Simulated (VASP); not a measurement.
Input of a VASP 6.6.1 run:

Contents of POSCAR:

```
GaIr
1.0
    3.0040000000      0.0000000000      0.0000000000
    0.0000000000      3.0040000000      0.0000000000
    0.0000000000      0.0000000000      3.0040000000
Ir Ga
1 1
Direct
    0.5000000000      0.5000000000      0.5000000000
    0.0000000000      0.0000000000      0.0000000000
```

The input INCAR.step1:

```
  PREC = Accurate
  ENCUT = 600
  EDIFF = 1E-8
  ISMEAR = 1
  SIGMA = 0.1
  LREAL = F
  LASPH = T
  NELM = 60
  ALGO = Normal
  ISIF = 3
  LWAVE = F
  LCHARG = F
  GGA = RP
  IBRION = 2
  NSW = 40
  EDIFFG = -0.002
```

INCAR.step2

```
  PREC = Accurate
  ENCUT = 600
  EDIFF = 1E-8
  ISMEAR = 1
  SIGMA = 0.1
  LREAL = F
  LASPH = T
  NELM = 60
  ALGO = Normal
  ISIF = 2
  LWAVE = F
  LCHARG = F
  GGA = RP
  IBRION = 6
  NFREE = 2
  POTIM = 0.015
  NSW = 1
```

The input KPOINTS:

```
Automatic mesh
0
Gamma
  7 7 7
```

Potentials or basis: VASP PAW PBE potentials, release 64 (Ir, Ga_d).

The run is started by

```bash
$ cat potpaw_PBE.64/Ir/POTCAR potpaw_PBE.64/Ga_d/POTCAR > POTCAR
$ cp INCAR.step1 INCAR
$ mpirun -np 1 vasp_std > vasp.out
$ cp CONTCAR POSCAR
$ cp INCAR.step2 INCAR
$ mpirun -np 1 vasp_std > vasp.out
```

Problem. What does it give for the highest phonon frequency at Γ, LO-TO splitting left out?

Solution. 160 cm⁻¹.

Problem. What does it give for the space group after relaxing (to 0.05 Å)?

Solution. Pm-3m (No. 221).

Step by step:
```csv
step,energy change (eV),largest force (eV/Å),pressure (GPa),volume (Å³)
1,0.0000,0.0000,17.57,27.11
2,0.2016,0.0000,-19.76,33.37
3,-0.1017,0.0000,-0.61,29.20
4,-0.1019,0.0000,-0.07,29.12
5,-0.1019,0.0000,0.23,29.08
6,-0.1019,0.0000,0.21,29.08
7,-0.1019,0.0000,0.19,29.08
8,-0.1019,0.0000,0.19,29.08
9,-0.1019,0.0000,0.19,29.08
10,-0.1019,0.0000,0.19,29.08
11,-0.1019,0.0000,0.18,29.08
12,-0.1019,0.0000,0.18,29.08
13,-0.1019,0.0000,0.17,29.08
14,-0.1019,0.0000,0.15,29.09
15,-0.1019,0.0000,0.11,29.09
16,-0.1019,0.0000,0.04,29.10
17,-0.1019,0.0000,0.00,29.11
```

Caveat: the PAW data sets were made with another functional, which shifts forces and pressure a little. Spin-orbit coupling is left out, which matters for the levels of Ir.

The RPBE phonon run behind this needed 2.5 min on one MPI rank of AMD EPYC 7R13 (Zen 3). The host was shared, so the time is rough.
